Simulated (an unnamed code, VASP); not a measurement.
# Ge3N4 (P31c) in two plane-wave programs, part 2 of 3

Aim: how closely do two programs agree when they are given the same cell, functional and k mesh? Of the first pair: The structure shown is the start of the unnamed-code relaxation below; VASP solves that cell, so the two are compared at the walk's first step.

VASP 6.6.1 and the unnamed code.

So far: Starting point; the unnamed code: relaxation, PBEsol.

**3. VASP: single point, PBEsol, start cell, pair 1**

Level of this step: PBEsol; plane waves and PAW (Ge_d, N) (VASP).

The same cell, functional, mesh and smearing now go to VASP, with its own data sets.

Lines of VASP's logs that name or quote its potential files are left out.

Input file INCAR:

```
SYSTEM = Ge3N4
PREC = Accurate
ENCUT = 520
EDIFF = 1E-06
NELM = 120
ISMEAR = -1
SIGMA = 0.01
LREAL = .FALSE.
ALGO = Normal
GGA = PS
NBANDS = 144
LORBIT = 11
LWAVE = .FALSE.
LCHARG = .FALSE.
ISIF = 2
LASPH = .TRUE.
GGA_COMPAT = .FALSE.
EFERMI = MIDGAP
KPAR = 4
```

Input file POSCAR:

```
Ge3N4
1.0
    8.2233710000      0.0000000000      0.0000000000
   -4.1116860000      7.1216480000      0.0000000000
    0.0000000000      0.0000000000      5.9459740000
Ge N
12 16
Direct
    0.1676206375      0.2533698832      0.0237227744
    0.4886020175      0.5709870743      0.7269123612
    0.2533699947      0.1676205260      0.5237227744
    0.0823852696      0.5113980734      0.7269123612
    0.9176149328      0.4290129051      0.2269123612
    0.8323795649      0.0857493469      0.5237227744
    0.7466302077      0.9142506325      0.0237227744
    0.5113981849      0.0823851581      0.2269123612
    0.4290130166      0.9176148213      0.7269123612
    0.9142507440      0.7466300962      0.5237227744
    0.5709871858      0.4886019060      0.2269123612
    0.0857494584      0.8323794534      0.0237227744
    0.6801240665      0.9968247361      0.7701533845
    0.0031753548      0.6832992086      0.7701533845
    0.6116261955      0.6564359748      0.9992386445
    0.0448099920      0.3883738954      0.9992386445
    0.3198761359      0.3167007708      0.2701533845
    0.9551902104      0.3435640046      0.4992386445
    0.6832993202      0.0031752433      0.2701533845
    0.0000001012      0.9999999897      0.0244334234
    0.3435641161      0.9551900989      0.9992386445
    0.3167008823      0.3198760244      0.7701533845
    0.9968248476      0.6801239550      0.2701533845
    0.6564360863      0.6116260840      0.4992386445
    0.0000001012      0.9999999897      0.5244334234
    0.6666667679      0.3333333230      0.1654906328
    0.3883740069      0.0448098805      0.4992386445
    0.3333334345      0.6666666564      0.6654906328
```

Input file KPOINTS:

```
Automatic mesh
0
Gamma
4 4 5
0 0 0
```

The projector-augmented-wave data sets are Ge_d and N (PBE family, release 64).

On the command line:

```sh
> mpirun -np 4 vasp_std
```

Numbers of over 12 decimals in the logs are rounded to 6 here.

Log:

```text
[banner, memory and clock lines left out]
running    4 mpi-ranks, on    1 nodes
 distrk:  each k-point on    1 cores,    4 groups
 distr:  one band on    1 cores,    1 groups

 POSCAR found type information on POSCAR GeN
 POSCAR found :  2 types and      28 ions
|                                                                             |
|               ----> ADVICE to this user running VASP <----                  |
|                                                                             |
|     You have a (more or less) 'large supercell' and for larger cells it     |
|     might be more efficient to use real-space projection operators.         |
|     Therefore, try LREAL= Auto in the INCAR file.                           |
|     Mind: For very accurate calculation, you might also keep the            |
|     reciprocal projection scheme (i.e. LREAL=.FALSE.).                      |
|                                                                             |

|                                                                             |
|               ----> ADVICE to this user running VASP <----                  |
|                                                                             |
|     You enforced a specific xc type in the INCAR file but a different       |
|     [... a line on the potential file left out ...]
|     I HOPE YOU KNOW WHAT YOU ARE DOING!                                     |
|                                                                             |

 LDA part: xc-table for (Slater+PW92), standard interpolation
 POSCAR, INCAR and KPOINTS ok, starting setup
 FFT: planning ... GRIDC
 FFT: planning ... GRID_SOFT
 FFT: planning ... GRID
 WAVECAR not read
 entering main loop
       N       E                     dE             d eps       ncg     rms          rms(c)
DAV:   1     0.533333136298E+04    0.53333E+04   -0.88304E+04  5152   0.455E+03
DAV:   2     0.121283215198E+04   -0.41205E+04   -0.38833E+04  4032   0.138E+03
DAV:   3    -0.190489776157E+02   -0.12319E+04   -0.11684E+04  4248   0.362E+02
DAV:   4    -0.219070653922E+03   -0.20002E+03   -0.19658E+03  4608   0.155E+02
DAV:   5    -0.230504678610E+03   -0.11434E+02   -0.11324E+02  4984   0.388E+01    0.316E+01
DAV:   6    -0.201683967462E+03    0.28821E+02   -0.10443E+02  5968   0.539E+01    0.117E+01
DAV:   7    -0.201898672994E+03   -0.21471E+00   -0.11189E+01  4984   0.962E+00    0.716E+00
DAV:   8    -0.201666255088E+03    0.23242E+00   -0.11444E+00  5552   0.850E+00    0.156E+00
DAV:   9    -0.201619369356E+03    0.46886E-01   -0.33728E-01  5488   0.481E+00    0.432E-01
DAV:  10    -0.201622389517E+03   -0.30202E-02   -0.29869E-02  6488   0.209E+00    0.274E-01
DAV:  11    -0.201624116942E+03   -0.17274E-02   -0.98282E-03  4800   0.538E-01    0.742E-02
DAV:  12    -0.201624234934E+03   -0.11799E-03   -0.11336E-03  4880   0.311E-01    0.301E-02
DAV:  13    -0.201624292409E+03   -0.57475E-04   -0.27880E-04  5448   0.131E-01    0.139E-02
DAV:  14    -0.201624308433E+03   -0.16025E-04   -0.40097E-05  5280   0.809E-02    0.617E-03
DAV:  15    -0.201624314107E+03   -0.56732E-05   -0.18966E-05  4856   0.250E-02    0.345E-03
DAV:  16    -0.201624315199E+03   -0.10923E-05   -0.39289E-06  3864   0.278E-02    0.242E-03
DAV:  17    -0.201624315003E+03    0.19614E-06   -0.10059E-06  2672   0.138E-02
   1 F= -.20162432E+03 E0= -.20162432E+03  d E =0.000000E+00
```

Hardware: 4 MPI ranks of AMD EPYC 7R43 (Zen 3), shared host.

OUTCAR, selected parts (step 3):

```text
ion  position               nearest neighbor table
   1  0.168  0.253  0.024-  17 1.83  20 1.84  16 1.84  22 1.85
   2  0.489  0.571  0.727-  28 1.84  24 1.84  22 1.85  15 1.85
   3  0.253  0.168  0.524-  22 1.83  25 1.84  27 1.84  17 1.85
   4  0.082  0.511  0.727-  28 1.84  18 1.84  14 1.85  16 1.85
   5  0.918  0.429  0.227-  26 1.84  16 1.84  23 1.85  18 1.85
   6  0.832  0.086  0.524-  13 1.83  25 1.84  18 1.84  19 1.85
   7  0.747  0.914  0.024-  19 1.83  20 1.84  15 1.84  13 1.85
   8  0.511  0.082  0.227-  26 1.84  21 1.84  19 1.85  27 1.85
   9  0.429  0.918  0.727-  28 1.84  27 1.84  13 1.85  21 1.85
  10  0.914  0.747  0.524-  14 1.83  25 1.84  24 1.84  23 1.85
  11  0.571  0.489  0.227-  26 1.84  15 1.84  17 1.85  24 1.85
  12  0.086  0.832  0.024-  23 1.83  20 1.84  21 1.84  14 1.85
  13  0.680  0.997  0.770-   6 1.83   7 1.85   9 1.85
  14  0.003  0.683  0.770-  10 1.83  12 1.85   4 1.85
  15  0.612  0.656  0.999-  11 1.84   7 1.84   2 1.85
  16  0.045  0.388  0.999-   5 1.84   1 1.84   4 1.85
  17  0.320  0.317  0.270-   1 1.83   3 1.85  11 1.85
  18  0.955  0.344  0.499-   4 1.84   6 1.84   5 1.85
  19  0.683  0.003  0.270-   7 1.83   6 1.85   8 1.85
  20  0.000  1.000  0.024-   1 1.84   7 1.84  12 1.84
  21  0.344  0.955  0.999-   8 1.84  12 1.84   9 1.85
  22  0.317  0.320  0.770-   3 1.83   1 1.85   2 1.85
  23  0.997  0.680  0.270-  12 1.83  10 1.85   5 1.85
  24  0.656  0.612  0.499-   2 1.84  10 1.84  11 1.85
  25  0.000  1.000  0.524-   3 1.84  10 1.84   6 1.84
  26  0.667  0.333  0.165-   8 1.84   5 1.84  11 1.84
  27  0.388  0.045  0.499-   9 1.84   3 1.84   8 1.85
  28  0.333  0.667  0.665-   4 1.84   9 1.84   2 1.84

  LATTYP: Found a hexagonal cell.
 ALAT       =     8.2233710000
 C/A-ratio  =     0.7230579771

 Subroutine GETGRP returns: Found  6 space group operations
 (whereof  3 operations were pure point group operations)

The static configuration has the point symmetry C_3 .
 The point group associated with its full space group is C_3v.

 Found     14 irreducible k-points:

   k-points           NKPTS =     14   k-points in BZ     NKDIM =     14   number of bands    NBANDS=    144

   dimension x,y,z NGX =    64 NGY =   64 NGZ =   48
   dimension x,y,z NGXF=   128 NGYF=  128 NGZF=   96

   ENCUT  =  520.0 eV  38.22 Ry    6.18 a.u.  15.29 15.29 11.06*2*pi/ulx,y,z

   NELECT =     248.0000    total number of electrons

 k-points in reciprocal lattice and weights: Automatic mesh
   0.00000000  0.00000000  0.00000000       0.013
   0.25000000  0.00000000  0.00000000       0.075
   0.50000000  0.00000000  0.00000000       0.038
   0.25000000  0.25000000  0.00000000       0.075
   0.00000000  0.00000000  0.20000000       0.025
   0.25000000  0.00000000  0.20000000       0.150
   0.50000000  0.00000000  0.20000000       0.075
   0.25000000  0.25000000  0.20000000       0.075
  -0.25000000  0.50000000  0.20000000       0.075
[...]
0.25000000  0.25000000  0.40000000       0.075
  -0.25000000  0.50000000  0.40000000       0.075

 average (electrostatic) potential at core
       1 -73.8640       2 -73.7401       3 -73.8640       4 -73.7401       5 -73.7402
       6 -73.8640       7 -73.8640       8 -73.7402       9 -73.7401      10 -73.8640
      11 -73.7402      12 -73.8640      13 -63.0204      14 -63.0204      15 -63.0417
      16 -63.0417      17 -63.0204      18 -63.0417      19 -63.0204      20 -63.0918
      21 -63.0417      22 -63.0204      23 -63.0204      24 -63.0417      25 -63.0918
      26 -62.6940      27 -63.0417      28 -62.6940

 E-fermi :   5.9089

 k-point     1 :       0.0000    0.0000    0.0000
  band No.  band energies     occupation
    ...
    120       4.1433      2.00000
    121       4.1433      2.00000
    122       4.1882      2.00000
    123       4.3525      2.00000
    124       4.7461      2.00000
    125       7.0288      0.00000
    126       8.5915      0.00000
    127       8.5915      0.00000
    128       8.6662      0.00000
    129       8.6662      0.00000
    ...

 k-point     2 :       0.2500    0.0000    0.0000
  band No.  band energies     occupation
    ...
    120       4.0701      2.00000
    121       4.1343      2.00000
    122       4.1903      2.00000
    123       4.3144      2.00000
    124       4.7674      2.00000
    125       7.5905      0.00000
    126       8.5051      0.00000
    127       8.6983      0.00000
    128       8.7693      0.00000
    129       8.8170      0.00000
    ...

 k-point     3 :       0.5000    0.0000    0.0000
  band No.  band energies     occupation
    ...
    120       4.0583      2.00000
    121       4.0936      2.00000
    122       4.1718      2.00000
    123       4.2635      2.00000
    124       4.7891      2.00000
    125       8.2823      0.00000
    126       8.4871      0.00000
    127       8.6371      0.00000
    128       8.6979      0.00000
    129       8.9549      0.00000
    ...

  Total        0.1421925      0.1421925      0.2871187     -0.0000000      0.0000000      0.0000000
  in kB        0.6542351      0.6542350      1.3210482     -0.0000000      0.0000000      0.0000000
  external PRESSURE =       0.8765061 kB  Pullay stress =       0.0000000 kB

  energy-cutoff  :      520.00
  volume of cell :      348.22
      direct lattice vectors                 reciprocal lattice vectors
     8.223371000  0.000000000  0.000000000     0.121604631  0.070208477  0.000000000
    -4.111686000  7.121648000  0.000000000     0.000000000  0.140416937  0.000000000
     0.000000000  0.000000000  5.945974000     0.000000000  0.000000000  0.168181025

 POSITION                                       TOTAL-FORCE (eV/Angst)
 -----------------------------------------------------------------------------------
      0.33663      1.80441      0.14105        -0.036149     -0.002371     -0.014296
      1.67024      4.06637      4.32220         0.007519      0.070186      0.004175
      1.39435      1.19373      3.11404         0.016022     -0.032492     -0.014296
     -1.42522      3.64200      4.32220         0.057023     -0.041605      0.004175
      5.78192      3.05528      1.34921         0.007519     -0.070186      0.004175
      6.49239      0.61068      3.11404         0.020128      0.030121     -0.014296
      2.38071      6.51097      0.14105         0.020128     -0.030121     -0.014296
      3.86668      0.58672      1.34921        -0.064542      0.028581      0.004175
     -0.24501      6.53493      4.32220        -0.064542     -0.028581      0.004175
      4.44831      5.31724      3.11404        -0.036149      0.002371     -0.014296
      2.68646      3.47965      1.34921         0.057023      0.041605      0.004175
     -2.71733      5.92791      0.14105         0.016022      0.032492     -0.014296
      1.49428      7.09903      4.57931        -0.004032     -0.017363      0.018721
     -2.78340      4.86622      4.57931         0.017052      0.005190      0.018721
      2.33057      4.67491      5.94145         0.020263     -0.003017     -0.002196
     -1.22838      2.76586      5.94145        -0.012744     -0.016039     -0.002196
      1.32829      2.25543      1.60633         0.017052     -0.005190      0.018721
      6.44226      2.44674      2.96846         0.020263      0.003017     -0.002196
      5.60597      0.02261      1.60633        -0.004032      0.017363      0.018721
     -4.11169      7.12165      0.14528         0.000000      0.000000      0.008121
     -1.10219      6.80253      5.94145        -0.007519      0.019056     -0.002196
      1.28912      2.27804      4.57931        -0.013021      0.012173      0.018721
      5.40080      4.84360      1.60633        -0.013021     -0.012173      0.018721
      2.88330      4.35579      2.96846        -0.012744      0.016039     -0.002196
     -4.11169      7.12165      3.11827         0.000000      0.000000      0.008121
      4.11169      2.37388      0.98400         0.000000      0.000000     -0.027333
      3.00950      0.31912      2.96846        -0.007519     -0.019056     -0.002196
      0.00000      4.74777      3.95699         0.000000      0.000000     -0.027333
 -----------------------------------------------------------------------------------
    total drift:                               -0.008226      0.000521      0.000514

  FREE ENERGIE OF THE ION-ELECTRON SYSTEM (eV)
  ---------------------------------------------------
  free  energy   TOTEN  =      -201.6243150028 eV

  energy  without entropy=     -201.6243150028  energy(sigma->0) =     -201.62431500

 total charge
# of ion       s       p       d       tot
------------------------------------------
    1        1.002   1.362  10.371  12.734
    2        1.004   1.345  10.359  12.708
    3        1.002   1.362  10.371  12.734
    4        1.004   1.345  10.359  12.708
    5        1.004   1.345  10.359  12.708
    6        1.002   1.362  10.371  12.734
    7        1.002   1.362  10.371  12.734
    8        1.004   1.345  10.359  12.708
    9        1.004   1.345  10.359  12.708
   10        1.002   1.362  10.371  12.734
   11        1.004   1.345  10.359  12.708
   12        1.002   1.362  10.371  12.734
   13        1.214   2.585   0.000   3.798
   14        1.214   2.585   0.000   3.798
   15        1.213   2.571   0.000   3.784
   16        1.213   2.571   0.000   3.784
   17        1.214   2.585   0.000   3.798
   18        1.213   2.571   0.000   3.784
   19        1.214   2.585   0.000   3.798
   20        1.211   2.590   0.000   3.801
   21        1.213   2.571   0.000   3.784
   22        1.214   2.585   0.000   3.798
   23        1.214   2.585   0.000   3.798
   24        1.213   2.571   0.000   3.784
   25        1.211   2.590   0.000   3.801
   26        1.226   2.561   0.000   3.788
   27        1.213   2.571   0.000   3.784
   28        1.226   2.561   0.000   3.788
--------------------------------------------------
tot         31.468  57.480 124.377 213.325

[... 3 further parts left out ...]
```

The gap is read on the k-mesh alone, so it is an upper bound where the band edges lie off the mesh. The PAW data sets were made with PBE, which is usual practice but a small mismatch for other functionals.

**4. Differences**

Known differences besides the potentials themselves: the cutoff is 420 eV in the unnamed code and 520 eV in VASP; the unnamed code makes its cores anew for this functional, VASP keeps those of its PBE data sets. Total energies have different zeros and are not compared.

Forces on 9 of the 28 atoms, those with the largest forces and the largest differences (eV/Å; atoms numbered as in POSCAR):

| atom | unnamed code x, y, z | VASP x, y, z |
| --- | --- | --- |
| Ge2 | 0.007, 0.076, 0.010 | 0.008, 0.070, 0.004 |
| Ge4 | 0.062, -0.044, 0.010 | 0.057, -0.042, 0.004 |
| Ge5 | 0.007, -0.076, 0.010 | 0.008, -0.070, 0.004 |
| Ge8 | -0.069, 0.032, 0.010 | -0.065, 0.029, 0.004 |
| Ge9 | -0.069, -0.032, 0.010 | -0.065, -0.029, 0.004 |
| Ge11 | 0.062, 0.044, 0.010 | 0.057, 0.042, 0.004 |
| N13 | -0.010, -0.007, 0.029 | -0.004, -0.017, 0.019 |
| N26 | 0.000, 0.000, -0.056 | 0.000, 0.000, -0.027 |
| N28 | 0.000, 0.000, -0.056 | 0.000, 0.000, -0.027 |

The forces differ by 6.8 meV/Å r.m.s., which is 28.7 % of the r.m.s. force of 0.024 eV/Å (both taken over all components).

**5. The unnamed code: relaxation, PBEsol**

This run makes the geometry at which the two programs are then compared. The cell compared in this pair holds 349.18 Å³, against 348.22 Å³ for the pair before.

The structure compared here is the end of the unnamed-code relaxation.

This is the run of step 2 again, met here at its other cell.

(Part 2 of 3 ends here.)

[Lines on the potential files, build, host, timing and source positions are cut from VASP's logs without a mark.]

[Logs are printed without paths, hosts, clocks, repeated set-up lines and the standing remarks that a program may print on its own settings, such as how far it seeks lower states.]

[Hosts, paths, dates, database ids (printed as entryN), source tags and the programs' standing remarks are cut or masked in the printed files.]

[VASP runs that did not converge can be left out without a line of their own.]
